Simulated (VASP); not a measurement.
Crystal: MgZn2O3.

```
Mg Zn O
1.0
     3.05260    0.00000    0.00000
    -1.52630    2.64363    0.00000
     0.00000    0.00000    7.45204
Mg Zn O
1 2 3
Cartesian
  1.3650 2.6054 0.0169
  0.3227 1.8390 4.9473
  1.8490 0.9577 2.4372
  -0.1613 1.7242 1.2144
  1.3650 0.8429 6.2714
  1.3650 2.6054 3.7429
```

The cell comes from a database or a generator and needn't be the stable form of this composition.

The cell isn't the ideal one: all Zn atoms moved 0.5 Å in one direction.

| Property | Result |
| --- | --- |
| Program | VASP 6.6.1 |
| Task | relaxation of cell and atoms |
| Functional | PBE |
| Potentials or basis | VASP PAW PBE potentials, release 64 (Mg, Zn, O) |
| Cutoff | 600 eV |
| k mesh | 7 × 7 × 3 |
| Occupations | gaussian, width 0.05 eV |
| Spin | no spin polarisation |

At the start: pressure 12.9 GPa; volume 10.02 Å³/atom.

**Question.** Where does the relaxation end?

**Answer.** Over 29 steps the energy falls by 158.3 meV/atom and the volume is 9.98 Å³/atom (-0.4 %); space group P-3m1 (No. 164, to 0.05 Å).

The path:
```
step  energy change (eV)  largest force (eV/Å)  pressure (GPa)  volume (Å³)
   1              0.0000                3.1761           12.93        60.14
   2             -0.3572                1.4162          -10.19        67.29
   3             -0.6332                0.9255           -3.13        63.68
   4             -0.6337                0.9139           -2.92        63.61
   5             -0.6339                0.9023           -2.68        63.52
   6             -0.7414                0.4321           -1.63        62.41
   7             -0.7825                0.6292            0.64        61.11
   8             -0.8316                0.2945            0.65        60.89
   9             -0.8420                0.3533            0.94        60.73
  10             -0.8608                0.1738           -1.00        61.30
  11             -0.8615                0.1953           -1.37        61.44
  12             -0.8760                0.2239           -0.05        60.74
  13             -0.8805                0.2785            1.34        60.10
  14             -0.8906                0.2755            0.99        60.10
  15             -0.9046                0.3504            0.57        60.10
  16             -0.9180                0.2123           -0.59        60.39
  17             -0.9253                0.2244           -1.99        60.82
  18             -0.9352                0.1745           -0.84        60.33
  19             -0.9387                0.1495            0.37        59.83
  20             -0.9424                0.1097            0.20        59.85
  21             -0.9447                0.1682            0.05        59.88
  22             -0.9475                0.0731           -0.09        59.92
  23             -0.9485                0.0640           -0.19        59.96
  24             -0.9485                0.0673           -0.20        59.96
  25             -0.9492                0.0301            0.12        59.85
  26             -0.9493                0.0293            0.23        59.80
  27             -0.9496                0.0236           -0.11        59.93
  28             -0.9496                0.0238           -0.18        59.93
  29             -0.9497                0.0148           -0.02        59.89
```

Final structure:
```yaml
crystal:
  lattice:
    - [3.04746, -0.00150, 0.00080]
    - [-1.52533, 2.64090, 0.00180]
    - [-0.00111, 0.00161, 7.44387]
  atoms:
    - { symbol: Mg, position: [0.99860, 0.99914, 0.99999] }
    - { symbol: Zn, position: [0.33385, 0.66797, 0.66896] }
    - { symbol: Zn, position: [0.66741, 0.33275, 0.33100] }
    - { symbol: O, position: [0.33096, 0.66491, 0.15981] }
    - { symbol: O, position: [0.66621, 0.33313, 0.84023] }
    - { symbol: O, position: [0.00297, 0.00210, 0.50001] }
```

Run time: the PBE cell relaxation behind this (6 atoms in its input) needed 27 min on one MPI rank of Intel Xeon Platinum 8488C (Sapphire Rapids). The command was `mpirun -np 1 vasp_std > vasp.out`. The host was shared with other jobs, which can slow a run.
